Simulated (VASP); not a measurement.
# ZrTiNb (Fmm2) in VASP: single point with r2SCAN

Aim: the single point of ZrTiNb with r2SCAN.

All numbers are computed with VASP 6.6.1; they aren't measurements. Logs are shortened: lines on timing, memory, paths and dates and some standing lists are left out, and cuts for length are marked.

### 1 The cell of the first run

The structure is orthorhombic, space group Fmm2 (No. 42). The conventional cell has a = 3.453 Å, b = 4.691 Å, c = 14.487 Å, α = 90.00°, β = 90.00°, γ = 90.00°. Zr (site symmetry mm2) has 6 Zr at 2.91 to 3.45 Å and 4 Nb at 3.06 to 3.45 Å and 4 Ti at 3.09 to 3.47 Å within 3.8 Å. Ti (site symmetry mm2) has 4 Nb at 2.76 to 3.19 Å and 6 Ti at 2.91 to 3.45 Å and 4 Zr at 3.09 to 3.47 Å within 3.6 Å. Within 3.6 Å of Nb (site symmetry mm2) lie 4 Ti at 2.76 to 3.19 Å and 6 Nb at 2.91 to 3.45 Å and 4 Zr at 3.06 to 3.45 Å.

### 2 Single point, r2SCAN

POSCAR

```
ZrTiNb
1.0
    0.0000000000      2.3455140000      7.2434300000
    1.7266090000      0.0000000000      7.2434300000
    1.7266090000      2.3455140000      0.0000000000
Zr Ti Nb
1 1 1
Direct
    0.3340770000      0.3340770000      0.6659230000
    0.6574740000      0.6574740000      0.3425260000
    0.0084500000      0.0084500000      0.9915500000
```

INCAR.step1

```
PREC = Accurate ; ENCUT = 550
ISMEAR = 0 ; SIGMA = 0.1
LREAL = F ; LASPH = T
NELM = 120 ; NBANDS = 26
GGA = PE ; ALGO = Normal
EDIFF = 1E-5 ; LWAVE = T
LCHARG = F ; GGA_COMPAT = F
```

INCAR.step2

```
PREC = Accurate ; ENCUT = 550
EDIFF = 1E-6 ; ISMEAR = 0
SIGMA = 0.1 ; LREAL = F
LASPH = T ; NELM = 120
ALGO = Normal ; ISIF = 2
LWAVE = F ; LCHARG = F
METAGGA = R2SCAN ; LMIXTAU = T
NBANDS = 26 ; ISTART = 1
GGA_COMPAT = F
```

KPOINTS

```
regular mesh
0
Gamma
  6 6 6
```

Potentials or basis: VASP PAW PBE potentials, release 64 (Zr_sv, Ti_sv, Nb_sv).

The run is started by

```console
$ cat potpaw_PBE.64/Zr_sv/POTCAR potpaw_PBE.64/Ti_sv/POTCAR potpaw_PBE.64/Nb_sv/POTCAR > POTCAR
$ cp INCAR.step1 INCAR
$ mpirun -np 1 vasp_std > vasp.out
$ cp INCAR.step2 INCAR
$ mpirun -np 1 vasp_std > vasp.out
```

OUTCAR:

```text
PREC = Accurate
   ENCUT = 550
   EDIFF = 1E-6
   ISMEAR = 0
   LREAL = F
   LASPH = T
   NELM = 120
   ISIF = 2
   METAGGA = R2SCAN
   ISTART = 1

 ion  position               nearest neighbor table
   1  0.334  0.334  0.666-   3 3.06   3 3.06   2 3.09   2 3.09   3 3.45   3 3.45
   2  0.657  0.657  0.343-   3 2.76   3 2.76   1 3.09   1 3.09
   3  0.008  0.008  0.992-   2 2.76   2 2.76   1 3.06   1 3.06   1 3.45   1 3.45

  LATTYP: Found a face centered orthorhombic cell.
 ALAT       =     3.4532180000
 B/A-ratio  =     1.3584511606
 C/A-ratio  =     4.1951767887

  Lattice vectors:

 A1 = (   0.0000000000,   2.3455140000,   7.2434300000)
 A2 = (   1.7266090000,   0.0000000000,   7.2434300000)
 A3 = (   1.7266090000,   2.3455140000,   0.0000000000)

Analysis of symmetry for initial positions (statically):
=====================================================================
 Subroutine PRICEL returns:
 Original cell was already a primitive cell.

 Routine SETGRP: Setting up the symmetry group for a
 face centered orthorhombic supercell.

 Subroutine GETGRP returns: Found  4 space group operations
 (whereof  4 operations were pure point group operations)
 out of a pool of  8 trial point group operations.

The static configuration has the point symmetry C_2v.

Analysis of symmetry for dynamics (positions and initial velocities):
=====================================================================
 Subroutine PRICEL returns:
 Original cell was already a primitive cell.

 Routine SETGRP: Setting up the symmetry group for a
 face centered orthorhombic supercell.

 Subroutine GETGRP returns: Found  4 space group operations
 (whereof  4 operations were pure point group operations)
 out of a pool of  8 trial point group operations.

The dynamic configuration has the point symmetry C_2v.

 Subroutine INISYM returns: Found  4 space group operations
 (whereof  4 operations are pure point group operations),
 and found     1 'primitive' translations

----------------------------------------------------------------------------------------

                                     Primitive cell

  volume of cell :      58.6687

  direct lattice vectors                    reciprocal lattice vectors
     0.000000000  2.345514000  7.243430000    -0.289584961  0.213172891  0.069028071
     1.726609000  0.000000000  7.243430000     0.289584961 -0.213172891  0.069028071
     1.726609000  2.345514000  0.000000000     0.289584961  0.213172891 -0.069028071

  length of vectors
     7.613718808  7.446372056  2.912492843     0.366151616  0.366151616  0.366151616

  position of ions in fractional coordinates (direct lattice)
     0.334077000  0.334077000  0.665923000
     0.657474000  0.657474000  0.342526000
     0.008450000  0.008450000  0.991550000

  ion indices of the primitive-cell ions
   primitive index   ion index
                 1           1
                 2           2
                 3           3

----------------------------------------------------------------------------------------

 KPOINTS: regular mesh

Automatic generation of k-mesh.
 Grid dimensions read from file:
 generate k-points for:    6    6    6

 Generating k-lattice:

  Cartesian coordinates                     Fractional coordinates (reciprocal lattice)
    -0.048264160  0.035528815  0.011504678     0.166666667  0.000000000  0.000000000
     0.048264160 -0.035528815  0.011504678     0.000000000  0.166666667  0.000000000
     0.048264160  0.035528815 -0.011504678    -0.000000000 -0.000000000  0.166666667

  Length of vectors
     0.061025269  0.061025269  0.061025269

  Shift w.r.t. Gamma in fractional coordinates (k-lattice)
     0.000000000  0.000000000  0.000000000

 Subroutine IBZKPT returns following result:
 ===========================================

 Found     46 irreducible k-points:

 Following reciprocal coordinates:
            Coordinates               Weight
  0.000000  0.000000  0.000000      1.000000
  0.166667  0.000000  0.000000      8.000000
  0.333333 -0.000000 -0.000000      8.000000
  0.500000  0.000000  0.000000      4.000000
  0.166667  0.166667  0.000000      2.000000
  0.333333  0.166667  0.000000      8.000000
[... 16 lines left out ...]
 -0.166667  0.166667  0.166667      8.000000
  0.500000  0.333333  0.166667      4.000000
 [... further k-points ...]
   k-points           NKPTS =     46   k-points in BZ     NKDIM =     46   number of bands    NBANDS=     26
   number of dos      NEDOS =    301   number of ions     NIONS =      3
   total plane-waves  NPLWV =  86400
   dimension x,y,z NGX =    60 NGY =   60 NGZ =   24
   dimension x,y,z NGXF=   120 NGYF=  120 NGZF=   48
   ions per type =               1   1   1
   NGX,Y,Z   is equivalent  to a cutoff of  13.10, 13.40, 13.70 a.u.
   NGXF,Y,Z  is equivalent  to a cutoff of  26.20, 26.79, 27.40 a.u.
 SYSTEM =  unknown system
   PREC   = accura    normal or accurate (medium, high low for compatibility)
   ISTART =      1    job   : 0-new  1-cont  2-samecut
   ICHARG =      0    charge: 1-file 2-atom 10-const
   ISPIN  =      1    spin polarized calculation?
   LNONCOLLINEAR =      F non collinear calculations
   LSORBIT =      F    spin-orbit coupling
   LASPH  =      T    aspherical Exc in radial PAW
   ENCUT  =  550.0 eV  40.42 Ry    6.36 a.u.  14.56 14.24  5.57*2*pi/ulx,y,z
   NELM   =    120;   NELMIN=  2; NELMDL=  0     # of ELM steps
   EDIFF  = 0.1E-05   stopping-criterion for ELM
   LREAL  =      F    real-space projection
   EDIFFG = 0.1E-04   stopping-criterion for IOM
   NSW    =      0    number of steps for IOM
   IBRION =     -1    ionic relax: 0-MD 1-quasi-New 2-CG
   NFREE  =      0    steps in history (QN), initial steepest desc. (CG)
   ISIF   =      2    stress and relaxation
   ISYM   =      2    0-nonsym 1-usesym 2-fastsym
   POTIM  = 0.5000    time-step for ionic-motion
   TEBEG  =    0.0;   TEEND  =   0.0 temperature during run
   PSTRESS=    0.0 pullay stress
   NELECT =      37.0000    total number of electrons
   NUPDOWN=      -1.0000    fix difference up-down
   EMIN   =  10.00;   EMAX   =-10.00  energy-range for DOS
   EFERMI =   0.00;   METHOD = LEGACY
   ISMEAR =     0;   SIGMA  =   0.10  broadening in eV -4-tet -1-fermi 0-gaus
   EFERMI_NEDOS =   21; number of points for ismear=-14 and -15
   IALGO  =     38    algorithm
   IMIX   =      4    mixing-type and parameters
     AMIX     =   0.40;   BMIX     =  1.00
     AMIX_MAG =   1.60;   BMIX_MAG =  1.00
  volume/ion in A,a.u.               =      19.56       131.97
  Fermi-wavevector in a.u.,A,eV,Ry     =   1.403912  2.653010 26.816671  1.970970
  Thomas-Fermi vector in A             =   2.526527
   LORBIT       =      0    0 simple, 1 ext, 2 COOP (PROOUT), +10 PAW based schemes
   METAGGA = R2SCAN    functional components
   LHFCALC =     F    Hartree Fock is set to
   AEXX    =    0.0000 exact exchange contribution
   IVDW    =     0    specifies the selected vdW correction
   LEPSILON=     F    determine dielectric tensor
   LRPA    =     F    only Hartree local field effects (RPA)
 non-spin polarized calculation
 Gauss-broadening in eV      SIGMA  =   0.10
  energy-cutoff  :      550.00
  volume of cell :       58.67
 maximum number of plane-waves:      1737
 NGX is ok and might be reduce to    60
   NGX = 29   NGY = 29   NGZ = 11

 number of electron      36.9999999 magnetization

 Free energy of the ion-electron system (eV)
  ---------------------------------------------------
  ext. energy  EPLUGINS =         0.00000000
  ---------------------------------------------------
  free energy    TOTEN  =       -60.16117530 eV

  energy without entropy =      -60.13805193  energy(sigma->0) =      -60.14961361

 E-fermi :   9.2722     XC(G=0): -12.6071

 val. band max:        9.2456498783   @ k =  -0.1667   0.3333   0.3333
 cond. band min:       9.2782204378   @ k =   0.3333  -0.0000  -0.0000
 fundamental gap:      0.0325705595
 Fermi energy:         9.2722201919

 k-point     1 :       0.0000    0.0000    0.0000
  band No.  band energies     occupation
      1     -49.7391      2.00000
      2     -46.8220      2.00000
      3     -40.6732      2.00000
      4     -24.9703      2.00000
      5     -24.7646      2.00000
      6     -24.7185      2.00000
[... 18 lines left out ...]
     25      12.8101      0.00000
     26      12.8448      0.00000

 k-point     2 :       0.1667    0.0000    0.0000
  band No.  band energies     occupation
      1     -49.7274      2.00000
      2     -46.7965      2.00000
      3     -40.6314      2.00000
      4     -24.9571      2.00000
      5     -24.8435      2.00000
      6     -24.7387      2.00000
[... 18 lines left out ...]
     25      12.5037      0.00000
     26      12.8638      0.00000

 k-point     3 :       0.3333   -0.0000   -0.0000
  band No.  band energies     occupation
      1     -49.7038      2.00000
      2     -46.7449      2.00000
      3     -40.5465      2.00000
      4     -25.0333      2.00000
      5     -24.9305      2.00000
      6     -24.7436      2.00000
[... 18 lines left out ...]
     25      12.9159      0.00000
     26      12.9623      0.00000

 k-point     4 :       0.5000    0.0000    0.0000
  band No.  band energies     occupation
      1     -49.6920      2.00000
      2     -46.7188      2.00000
      3     -40.5034      2.00000
      4     -25.1268      2.00000
      5     -24.9186      2.00000
      6     -24.7446      2.00000
[... 18 lines left out ...]
     25      13.0532      0.00000
     26      13.6175      0.00000

 k-point     5 :       0.1667    0.1667    0.0000
  band No.  band energies     occupation
      1     -49.7391      2.00000
      2     -46.8220      2.00000
      3     -40.6732      2.00000
      4     -24.9707      2.00000
      5     -24.7646      2.00000
      6     -24.7185      2.00000
[... 18 lines left out ...]
     25      12.6938      0.00000
     26      12.7751      0.00000

 k-point     6 :       0.3333    0.1667    0.0000
  band No.  band energies     occupation
      1     -49.7274      2.00000
      2     -46.7965      2.00000
      3     -40.6314      2.00000
      4     -24.9574      2.00000
      5     -24.8434      2.00000
      6     -24.7387      2.00000
[... 427 lines left out ...]
 k-point    21 :       0.5000    0.1667    0.1667
  band No.  band energies     occupation
      1     -49.6966      2.00000
      2     -46.7276      2.00000
      3     -40.5209      2.00000
      4     -25.0091      2.00000
      5     -24.9206      2.00000
      6     -24.8104      2.00000
[... 18 lines left out ...]
     25      12.8496      0.00000
     26      12.9463      0.00000

 k-point    22 :      -0.3333    0.1667    0.1667
  band No.  band energies     occupation
      1     -49.6833      2.00000
      2     -46.6986      2.00000
      3     -40.4719      2.00000
      4     -25.1098      2.00000
      5     -24.9068      2.00000
      6     -24.8226      2.00000
[... 18 lines left out ...]
     25      13.2197      0.00000
     26      13.4219      0.00000

 k-point    23 :      -0.1667    0.1667    0.1667
  band No.  band energies     occupation
      1     -49.6921      2.00000
      2     -46.7190      2.00000
      3     -40.5039      2.00000
      4     -25.0330      2.00000
      5     -24.9169      2.00000
      6     -24.8411      2.00000
[... 18 lines left out ...]
     25      12.7378      0.00000
     26      13.2071      0.00000

 k-point    24 :       0.5000    0.3333    0.1667
  band No.  band energies     occupation
      1     -49.7187      2.00000
      2     -46.7765      2.00000
      3     -40.6005      2.00000
      4     -24.9474      2.00000
      5     -24.8286      2.00000
      6     -24.8144      2.00000
[... 18 lines left out ...]
     25      11.7166      0.00000
     26      11.7973      0.00000

 [... further k-points ...]
[... 5 lines left out ...]
  --------------------------------------------------------------------------------------
  -------------------------------------------------------------------------------------
  Total       -0.0308203     -0.6874542     -0.9938988      0.0000000      0.0000000      0.0000000
  in kB       -0.8416675    -18.7736224    -27.1422883      0.0000000      0.0000000      0.0000000
  external PRESSURE =     -15.5858594 kB  Pullay stress =       0.0000000 kB

 VOLUME and BASIS-vectors are now :
 -----------------------------------------------------------------------------
  energy-cutoff  :      550.00
  volume of cell :       58.67
      direct lattice vectors                 reciprocal lattice vectors
     0.000000000  2.345514000  7.243430000    -0.289584961  0.213172891  0.069028071
     1.726609000  0.000000000  7.243430000     0.289584961 -0.213172891  0.069028071
     1.726609000  2.345514000  0.000000000     0.289584961  0.213172891 -0.069028071

 POSITION                                       TOTAL-FORCE (eV/Angst)
 -----------------------------------------------------------------------------------
      1.72661      2.34551      4.83973         0.000000      0.000000     -0.041886
      1.72661      2.34551      9.52473         0.000000      0.000000      0.007648
      1.72661      2.34551      0.12241         0.000000      0.000000      0.034239
 -----------------------------------------------------------------------------------
    total drift:                               -0.000003     -0.000002     -0.000429

  FREE ENERGIE OF THE ION-ELECTRON SYSTEM (eV)
  ---------------------------------------------------
  free  energy   TOTEN  =       -60.1611752958 eV

  energy  without entropy=      -60.1380519256  energy(sigma->0) =      -60.14961361
```

Wall time 32 min (1 thread of AMD EPYC 7R43 (Zen 3), shared host); peak memory 0.32 GiB.

What came out:

- Free energy: -60.1612 eV
- Pressure: -1.6 GPa
- Largest force: 0.042 eV/Å
- Band gap on the k mesh: zero (an odd number of electrons rules out a gap without spin polarisation)

Forces in eV/Å, atoms in the order of the input:
```
Zr   0.000  0.000 -0.042
Ti   0.000  0.000  0.008
Nb   0.000  0.000  0.034
```

Stress tensor (GPa, compression positive):
```
-0.08  0.00  0.00
 0.00 -1.88  0.00
 0.00  0.00 -2.71
```

Levels at points of the mesh, in eV from the Fermi level:
| k point | band 14 | band 15 | band 16 | band 17 | band 18 | band 19 | band 20 | band 21 | band 22 | band 23 |
| --- | --- | --- | --- | --- | --- | --- | --- | --- | --- | --- |
| (0.00, 0.00, 0.00) | -3.60 | -3.13 | -1.25 | -0.37 | -0.24 | 0.61 | 0.79 | 0.84 | 1.32 | 2.60 |
| (0.50, 0.00, 0.00) | -2.79 | -2.16 | -1.20 | -0.70 | -0.33 | -0.20 | 0.44 | 1.63 | 2.51 | 2.66 |
| (0.50, 0.50, 0.00) | -4.95 | -3.17 | -1.35 | 0.02 | 0.32 | 0.49 | 0.70 | 1.17 | 1.81 | 2.59 |
| (0.50, 0.00, 0.50) | -2.90 | -2.60 | -1.93 | -1.73 | -1.10 | 1.84 | 2.43 | 2.47 | 2.64 | 3.30 |
| (0.00, 0.50, 0.50) | -2.93 | -2.88 | -1.92 | -0.62 | -0.61 | 0.21 | 0.51 | 2.11 | 2.46 | 3.86 |

Caveat: the k points lie up to 0.38 Å⁻¹ apart, too coarse for converged energies and pressures of a metal; the PAW data sets were made with another functional, which shifts forces and pressure a little.

The gap in the log of VASP goes by the Fermi energy; the results here count the filled bands.